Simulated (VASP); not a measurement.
# MnV (R-3m) in VASP: a series of runs

MnV is run at these levels: PBEsol; tasks: single point.

Program: VASP 6.6.1. These are calculated values, not measurements. Logs are shortened: lines on timing, memory, paths and dates and some standing lists are left out, and cuts for length are marked.

## Step 1: The cell of the first run

Symmetry: R-3m, No. 166, trigonal system. The conventional cell has a = 3.657 Å, b = 3.657 Å, c = 6.316 Å, α = 90.00°, β = 90.00°, γ = 120.00°. Mn (site symmetry -3m) has 6 V at 2.36 Å and 6 Mn at 2.98 Å within 3.1 Å. Within 3.1 Å of V (site symmetry -3m) lie 6 Mn at 2.36 Å and 6 V at 2.98 Å.

## Step 2: Single point, PBEsol

File INCAR:

```
PREC = Accurate ; ENCUT = 520
EDIFF = 1E-7 ; ISMEAR = 0
SIGMA = 0.15 ; LREAL = False
LASPH = True ; NELM = 80
ALGO = Fast ; ISIF = 2
LWAVE = False ; LCHARG = True
GGA = PS ; LELF = True
LVHAR = True ; NBANDS = 20
```

File KPOINTS:

```
regular mesh
0
Gamma
  18 18 18
```

File POSCAR:

```
MnV
1.0
    2.9396215194      0.3534442296      0.3534442296
    0.3534442296      2.9396215194      0.3534442296
    0.3534442296      0.3534442296      2.9396215194
Mn V
1 1
Direct
    0.0000000000      0.0000000000      0.0000000000
    0.5000000000      0.5000000000      0.5000000000
```

Potentials or basis: VASP PAW PBE potentials, release 64 (Mn_pv, V_sv).

Started as:

```
cat potpaw_PBE.64/Mn_pv/POTCAR potpaw_PBE.64/V_sv/POTCAR > POTCAR
mpirun -np 1 vasp_std > vasp.out
```

OUTCAR:

```text
PREC = Accurate
   ENCUT = 520
   EDIFF = 1E-7
   ISMEAR = 0
   LREAL = False
   LASPH = True
   NELM = 80
   ISIF = 2
   GGA = PS

 ion  position               nearest neighbor table
   1  0.000  0.000  0.000-   2 2.36   2 2.36   2 2.36   2 2.36   2 2.36   2 2.36
   2  0.500  0.500  0.500-   1 2.36   1 2.36   1 2.36   1 2.36   1 2.36   1 2.36

  LATTYP: Found a trigonal (rhomboedric) cell.
 ALAT       =     2.9818149380
 COS(alpha) =     0.2477620922

  Lattice vectors:

 A1 = (   2.9396215194,   0.3534442296,   0.3534442296)
 A2 = (   0.3534442296,   2.9396215194,   0.3534442296)
 A3 = (   0.3534442296,   0.3534442296,   2.9396215194)

Analysis of symmetry for initial positions (statically):
=====================================================================
 Subroutine PRICEL returns:
 Original cell was already a primitive cell.

 Routine SETGRP: Setting up the symmetry group for a
 trigonal (rhombohedral) supercell.

 Subroutine GETGRP returns: Found 12 space group operations
 (whereof 12 operations were pure point group operations)
 out of a pool of 12 trial point group operations.

The static configuration has the point symmetry D_3d.

Analysis of symmetry for dynamics (positions and initial velocities):
=====================================================================
 Subroutine PRICEL returns:
 Original cell was already a primitive cell.

 Routine SETGRP: Setting up the symmetry group for a
 trigonal (rhombohedral) supercell.

 Subroutine GETGRP returns: Found 12 space group operations
 (whereof 12 operations were pure point group operations)
 out of a pool of 12 trial point group operations.

The dynamic configuration has the point symmetry D_3d.

 Subroutine INISYM returns: Found 12 space group operations
 (whereof 12 operations are pure point group operations),
 and found     1 'primitive' translations

----------------------------------------------------------------------------------------

                                     Primitive cell

  volume of cell :      24.3890

  direct lattice vectors                    reciprocal lattice vectors
     2.939621519  0.353444230  0.353444230     0.349192335 -0.037478758 -0.037478758
     0.353444230  2.939621519  0.353444230    -0.037478758  0.349192335 -0.037478758
     0.353444230  0.353444230  2.939621519    -0.037478758 -0.037478758  0.349192335

  length of vectors
     2.981814938  2.981814938  2.981814938     0.353192018  0.353192018  0.353192018

  position of ions in fractional coordinates (direct lattice)
     0.000000000  0.000000000  0.000000000
     0.500000000  0.500000000  0.500000000

  ion indices of the primitive-cell ions
   primitive index   ion index
                 1           1
                 2           2

----------------------------------------------------------------------------------------

 KPOINTS: regular mesh

Automatic generation of k-mesh.
 Grid dimensions read from file:
 generate k-points for:   18   18   18

 Generating k-lattice:

  Cartesian coordinates                     Fractional coordinates (reciprocal lattice)
     0.019399574 -0.002082153 -0.002082153     0.055555556 -0.000000000 -0.000000000
    -0.002082153  0.019399574 -0.002082153    -0.000000000  0.055555556 -0.000000000
    -0.002082153 -0.002082153  0.019399574    -0.000000000 -0.000000000  0.055555556

  Length of vectors
     0.019621779  0.019621779  0.019621779

  Shift w.r.t. Gamma in fractional coordinates (k-lattice)
     0.000000000  0.000000000  0.000000000

 Subroutine IBZKPT returns following result:
 ===========================================

 Found    580 irreducible k-points:

 Following reciprocal coordinates:
            Coordinates               Weight
  0.000000  0.000000  0.000000      1.000000
  0.055556  0.000000  0.000000      6.000000
  0.111111  0.000000  0.000000      6.000000
  0.166667  0.000000  0.000000      6.000000
  0.222222  0.000000  0.000000      6.000000
  0.277778  0.000000  0.000000      6.000000
[... 16 lines left out ...]
 -0.277778  0.055556 -0.000000     12.000000
 -0.222222  0.055556  0.000000     12.000000
 [... further k-points ...]
   k-points           NKPTS =    580   k-points in BZ     NKDIM =    580   number of bands    NBANDS=     20
   number of dos      NEDOS =    301   number of ions     NIONS =      2
   total plane-waves  NPLWV =  13824
   dimension x,y,z NGX =    24 NGY =   24 NGZ =   24
   dimension x,y,z NGXF=    48 NGYF=   48 NGZF=   48
   ions per type =               1   1
   NGX,Y,Z   is equivalent  to a cutoff of  13.38, 13.38, 13.38 a.u.
   NGXF,Y,Z  is equivalent  to a cutoff of  26.76, 26.76, 26.76 a.u.
 SYSTEM =  unknown system
   PREC   = accura    normal or accurate (medium, high low for compatibility)
   ISTART =      0    job   : 0-new  1-cont  2-samecut
   ICHARG =      2    charge: 1-file 2-atom 10-const
   ISPIN  =      1    spin polarized calculation?
   LNONCOLLINEAR =      F non collinear calculations
   LSORBIT =      F    spin-orbit coupling
   LASPH  =      T    aspherical Exc in radial PAW
   ENCUT  =  520.0 eV  38.22 Ry    6.18 a.u.   5.54  5.54  5.54*2*pi/ulx,y,z
   NELM   =     80;   NELMIN=  2; NELMDL= -5     # of ELM steps
   EDIFF  = 0.1E-06   stopping-criterion for ELM
   LREAL  =      F    real-space projection
   EDIFFG = 0.1E-05   stopping-criterion for IOM
   NSW    =      0    number of steps for IOM
   IBRION =     -1    ionic relax: 0-MD 1-quasi-New 2-CG
   NFREE  =      0    steps in history (QN), initial steepest desc. (CG)
   ISIF   =      2    stress and relaxation
   ISYM   =      2    0-nonsym 1-usesym 2-fastsym
   POTIM  = 0.5000    time-step for ionic-motion
   TEBEG  =    0.0;   TEEND  =   0.0 temperature during run
   PSTRESS=    0.0 pullay stress
   NELECT =      26.0000    total number of electrons
   NUPDOWN=      -1.0000    fix difference up-down
   EMIN   =  10.00;   EMAX   =-10.00  energy-range for DOS
   EFERMI =   0.00;   METHOD = LEGACY
   ISMEAR =     0;   SIGMA  =   0.15  broadening in eV -4-tet -1-fermi 0-gaus
   EFERMI_NEDOS =   21; number of points for ismear=-14 and -15
   IALGO  =     68    algorithm
   IMIX   =      4    mixing-type and parameters
     AMIX     =   0.40;   BMIX     =  1.00
     AMIX_MAG =   1.60;   BMIX_MAG =  1.00
  volume/ion in A,a.u.               =      12.19        82.29
  Fermi-wavevector in a.u.,A,eV,Ry     =   1.672379  3.160337 38.053459  2.796850
  Thomas-Fermi vector in A             =   2.757536
   LORBIT       =      0    0 simple, 1 ext, 2 COOP (PROOUT), +10 PAW based schemes
   GGA     = PS    functional components
   LHFCALC =     F    Hartree Fock is set to
   AEXX    =    0.0000 exact exchange contribution
   IVDW    =     0    specifies the selected vdW correction
   LEPSILON=     F    determine dielectric tensor
   LRPA    =     F    only Hartree local field effects (RPA)
 non-spin polarized calculation
 RMM-DIIS sequential band-by-band and
 Gauss-broadening in eV      SIGMA  =   0.15
  energy-cutoff  :      520.00
  volume of cell :       24.39
 maximum number of plane-waves:       673
 NGX is ok and might be reduce to    24
   NGX = 11   NGY = 11   NGZ = 11

 number of electron      26.0000008 magnetization

 Free energy of the ion-electron system (eV)
  ---------------------------------------------------
  ext. energy  EPLUGINS =         0.00000000
  ---------------------------------------------------
  free energy    TOTEN  =       -19.07909968 eV

  energy without entropy =      -19.06756890  energy(sigma->0) =      -19.07333429

 E-fermi :  10.2375     XC(G=0): -13.4736

 val. band max:       10.2368608173   @ k =  -0.3889   0.3333   0.2778
 cond. band min:      10.2402359152   @ k =  -0.4444   0.2222   0.1111
 fundamental gap:      0.0033750980
 Fermi energy:        10.2374872527

 k-point     1 :       0.0000    0.0000    0.0000
  band No.  band energies     occupation
      1     -53.8652      2.00000
      2     -37.5994      2.00000
      3     -37.5994      2.00000
      4     -37.5488      2.00000
      5     -27.7369      2.00000
      6     -27.7369      2.00000
[... 12 lines left out ...]
     19      20.2501      0.00000
     20      21.6858      0.00000

 k-point     2 :       0.0556    0.0000    0.0000
  band No.  band energies     occupation
      1     -53.8648      2.00000
      2     -37.5998      2.00000
      3     -37.5989      2.00000
      4     -37.5496      2.00000
      5     -27.7416      2.00000
      6     -27.7377      2.00000
[... 12 lines left out ...]
     19      20.2565      0.00000
     20      21.4180      0.00000

 k-point     3 :       0.1111    0.0000    0.0000
  band No.  band energies     occupation
      1     -53.8637      2.00000
      2     -37.6012      2.00000
      3     -37.5976      2.00000
      4     -37.5517      2.00000
      5     -27.7582      2.00000
      6     -27.7400      2.00000
[... 12 lines left out ...]
     19      19.8531      0.00000
     20      21.2180      0.00000

 k-point     4 :       0.1667    0.0000    0.0000
  band No.  band energies     occupation
      1     -53.8619      2.00000
      2     -37.6040      2.00000
      3     -37.5955      2.00000
      4     -37.5542      2.00000
      5     -27.7858      2.00000
      6     -27.7435      2.00000
[... 12 lines left out ...]
     19      18.7884      0.00000
     20      21.6011      0.00000

 k-point     5 :       0.2222    0.0000    0.0000
  band No.  band energies     occupation
      1     -53.8597      2.00000
      2     -37.6085      2.00000
      3     -37.5929      2.00000
      4     -37.5563      2.00000
      5     -27.8200      2.00000
      6     -27.7478      2.00000
[... 12 lines left out ...]
     19      17.5385      0.00000
     20      22.2298      0.00000

 k-point     6 :       0.2778    0.0000    0.0000
  band No.  band energies     occupation
      1     -53.8574      2.00000
      2     -37.6143      2.00000
      3     -37.5902      2.00000
      4     -37.5574      2.00000
      5     -27.8566      2.00000
      6     -27.7524      2.00000
[... 12 lines left out ...]
     19      16.2959      0.00000
     20      22.9660      0.00000

 k-point     7 :       0.3333    0.0000    0.0000
  band No.  band energies     occupation
      1     -53.8553      2.00000
      2     -37.6206      2.00000
      3     -37.5876      2.00000
      4     -37.5576      2.00000
      5     -27.8908      2.00000
      6     -27.7567      2.00000
[... 12 lines left out ...]
     19      15.1606      0.00000
     20      23.7381      0.00000
[... 277 lines left out ...]
 k-point    20 :      -0.4444    0.0556    0.0000
  band No.  band energies     occupation
      1     -53.8518      2.00000
      2     -37.6303      2.00000
      3     -37.5856      2.00000
      4     -37.5580      2.00000
      5     -27.9356      2.00000
      6     -27.7637      2.00000
[... 12 lines left out ...]
     19      13.6002      0.00000
     20      24.0125      0.00000

 k-point    21 :      -0.3889    0.0556   -0.0000
  band No.  band energies     occupation
      1     -53.8530      2.00000
      2     -37.6261      2.00000
      3     -37.5869      2.00000
      4     -37.5580      2.00000
      5     -27.9186      2.00000
      6     -27.7617      2.00000
[... 12 lines left out ...]
     19      14.1942      0.00000
     20      23.4867      0.00000

 k-point    22 :      -0.3333    0.0556    0.0000
  band No.  band energies     occupation
      1     -53.8549      2.00000
      2     -37.6202      2.00000
      3     -37.5889      2.00000
      4     -37.5580      2.00000
      5     -27.8919      2.00000
      6     -27.7585      2.00000
[... 12 lines left out ...]
     19      15.0908      0.00000
     20      22.9410      0.00000

 k-point    23 :      -0.2778    0.0556   -0.0000
  band No.  band energies     occupation
      1     -53.8571      2.00000
      2     -37.6136      2.00000
      3     -37.5912      2.00000
      4     -37.5578      2.00000
      5     -27.8587      2.00000
      6     -27.7545      2.00000
[... 12 lines left out ...]
     19      16.1907      0.00000
     20      22.3750      0.00000

 k-point    24 :      -0.2222    0.0556    0.0000
  band No.  band energies     occupation
      1     -53.8594      2.00000
      2     -37.6074      2.00000
      3     -37.5937      2.00000
      4     -37.5569      2.00000
      5     -27.8230      2.00000
      6     -27.7502      2.00000
[... 12 lines left out ...]
     19      17.4079      0.00000
     20      21.8167      0.00000

 [... further k-points ...]

------------------------ aborting loop because EDIFF is reached ----------------------------------------

  FORCE on cell =-STRESS in cart. coord.  units (eV):
  Direction    XX          YY          ZZ          XY          YZ          ZX
  --------------------------------------------------------------------------------------
  -------------------------------------------------------------------------------------
  Total       -0.7528147     -0.7528147     -0.7528147     -2.2088279     -2.2088279     -2.2088279
  in kB      -49.4543696    -49.4543696    -49.4543696   -145.1036925   -145.1036925   -145.1036925
  external PRESSURE =     -49.4543696 kB  Pullay stress =       0.0000000 kB

 VOLUME and BASIS-vectors are now :
 -----------------------------------------------------------------------------
  energy-cutoff  :      520.00
  volume of cell :       24.39
      direct lattice vectors                 reciprocal lattice vectors
     2.939621519  0.353444230  0.353444230     0.349192335 -0.037478758 -0.037478758
     0.353444230  2.939621519  0.353444230    -0.037478758  0.349192335 -0.037478758
     0.353444230  0.353444230  2.939621519    -0.037478758 -0.037478758  0.349192335

 POSITION                                       TOTAL-FORCE (eV/Angst)
 -----------------------------------------------------------------------------------
      0.00000      0.00000      0.00000         0.000000     -0.000000      0.000000
      1.82325      1.82325      1.82325        -0.000000      0.000000     -0.000000
 -----------------------------------------------------------------------------------
    total drift:                               -0.000000      0.000000     -0.000000

  FREE ENERGIE OF THE ION-ELECTRON SYSTEM (eV)
  ---------------------------------------------------
  free  energy   TOTEN  =       -19.0790996771 eV

  energy  without entropy=      -19.0675688996  energy(sigma->0) =      -19.07333429
```

It took 90 s on 1 thread of Intel Xeon 6975P-C (Granite Rapids), shared host; peak memory 0.37 GiB.

What came out:

| Item | Value |
| --- | --- |
| Free energy | -19.0791 eV |
| Pressure | -4.9 GPa |
| Band gap on the k mesh | zero (band 13 reaches 10.81 eV, above the bottom of band 14 at 9.49 eV) |

Caveat: the PAW data sets were made with another functional, which shifts forces and pressure a little. Spin polarisation is off, so any magnetic state and its effect on volume and gap are missing.

## Step 3: Single point, PBEsol

File INCAR:

```
ALGO     = Fast           # electronic algorithm
EDIFF    = 1E-6           # SCF threshold, eV
ENCUT    = 520            # plane-wave cutoff, eV
GGA      = PS             # functional
ISIF     = 2              # what is computed and relaxed
ISMEAR   = 0              # smearing method
LASPH    = True           # aspherical terms in the spheres
LCHARG   = True           # write CHGCAR
LELF     = True           # ELF
LREAL    = False          # projectors in reciprocal space
LVHAR    = True         
LWAVE    = False          # write WAVECAR
NBANDS   = 20             # bands
NELM     = 60             # most SCF steps
PREC     = Accurate       # precision mode
SIGMA    = 0.15           # smearing width, eV
```

File KPOINTS:

```
k-points
0
Gamma
  18 18 18
```

File POSCAR:

```
MnV
1.0
    2.9798861684     -0.4584440259     -0.4584440259
   -0.4584440259      2.9798861684     -0.4584440259
   -0.4584440259     -0.4584440259      2.9798861684
Mn V
1 1
Direct
    0.0000000000      0.0000000000      0.0000000000
    0.5000000000      0.5000000000      0.5000000000
```

Potentials or basis: VASP PAW PBE potentials, release 64 (Mn_pv, V_sv).

Started as:

```
cat potpaw_PBE.64/Mn_pv/POTCAR potpaw_PBE.64/V_sv/POTCAR > POTCAR
mpirun -np 1 vasp_std > vasp.out
```

It took 80 s on 1 thread of Intel Xeon 6975P-C (Granite Rapids), shared host; peak memory 0.37 GiB.

Results (log left out):

```yaml
Free_energy: -16.1043 eV
Pressure: 52.8 GPa
Band_gap_on_the_k_mesh: zero (band 13 reaches 11.39 eV, above the bottom of band 14 at 9.93 eV)
```

Stress tensor (GPa, compression positive):
```
52.83 74.50 74.50
74.50 52.83 74.50
74.50 74.50 52.83
```

Levels at points of the mesh, in eV from the Fermi level:
```tsv
k point	band 9	band 10	band 11	band 12	band 13	band 14	band 15	band 16	band 17	band 18
(0.00, 0.00, 0.00)	-5.37	-5.37	-4.73	-1.81	-1.81	1.61	1.61	4.54	4.54	5.52
(0.50, 0.00, 0.00)	-3.94	-2.18	-1.66	-0.92	-0.74	0.11	0.33	0.52	1.27	1.86
(0.50, 0.50, 0.00)	-4.94	-4.55	-4.15	-1.50	0.13	1.26	1.43	3.51	4.66	4.73
(0.50, 0.50, 0.50)	-2.94	-2.89	-2.89	-0.10	-0.09	-0.09	0.78	1.36	1.36	7.71
```

Caveat: the PAW data sets were made with another functional, which shifts forces and pressure a little.

## Step 4: Single point, PBEsol

File INCAR:

```
ALGO = Fast ; EDIFF = 1E-6
ENCUT = 520 ; GGA = PS
ISIF = 2 ; ISMEAR = 0
LASPH = True ; LCHARG = True
LELF = True ; LREAL = False
LVHAR = True ; LWAVE = False
NBANDS = 20 ; NELM = 80
PREC = Accurate ; SIGMA = 0.15
```

KPOINTS is that of step 3.

File POSCAR:

```
MnV
1.0
    2.9083631139     -0.1530717428     -0.1530717428
   -0.1530717428      2.9083631139     -0.1530717428
   -0.1530717428     -0.1530717428      2.9083631139
Mn V
1 1
Direct
    0.0000000000      0.0000000000      0.0000000000
    0.5000000000      0.5000000000      0.5000000000
```

Started as:

```
cat potpaw_PBE.64/Mn_pv/POTCAR potpaw_PBE.64/V_sv/POTCAR > POTCAR
mpirun -np 1 vasp_std > vasp.out
```

It took 74 s on 1 thread of Intel Xeon 6975P-C (Granite Rapids), shared host; peak memory 0.37 GiB.

Results (log left out):

- Free energy: -19.6489 eV
- Pressure: -11.3 GPa
- Band gap on the k mesh: zero (band 13 reaches 10.79 eV, above the bottom of band 14 at 9.69 eV)

Stress tensor (GPa, compression positive):
```
-11.34  11.13  11.13
 11.13 -11.34  11.13
 11.13  11.13 -11.34
```

Levels at points of the mesh, in eV from the Fermi level:
| k point | band 10 | band 11 | band 12 | band 13 | band 14 | band 15 | band 16 | band 17 |
| --- | --- | --- | --- | --- | --- | --- | --- | --- |
| (0.00, 0.00, 0.00) | -4.05 | -2.08 | -0.65 | -0.65 | 1.49 | 1.49 | 2.19 | 2.19 |
| (0.50, 0.00, 0.00) | -1.93 | -1.35 | -0.70 | -0.63 | 0.04 | 0.12 | 0.34 | 1.33 |
| (0.50, 0.50, 0.00) | -2.72 | -2.11 | 0.12 | 0.54 | 0.81 | 1.76 | 2.22 | 2.31 |
| (0.50, 0.50, 0.50) | -2.38 | -2.38 | -1.66 | -1.48 | 0.68 | 0.68 | 2.23 | 2.23 |

Caveat: the PAW data sets were made with another functional, which shifts forces and pressure a little. Spin polarisation is off, so any magnetic state and its effect on volume and gap are missing.

(Part 1 of 2 ends here.)
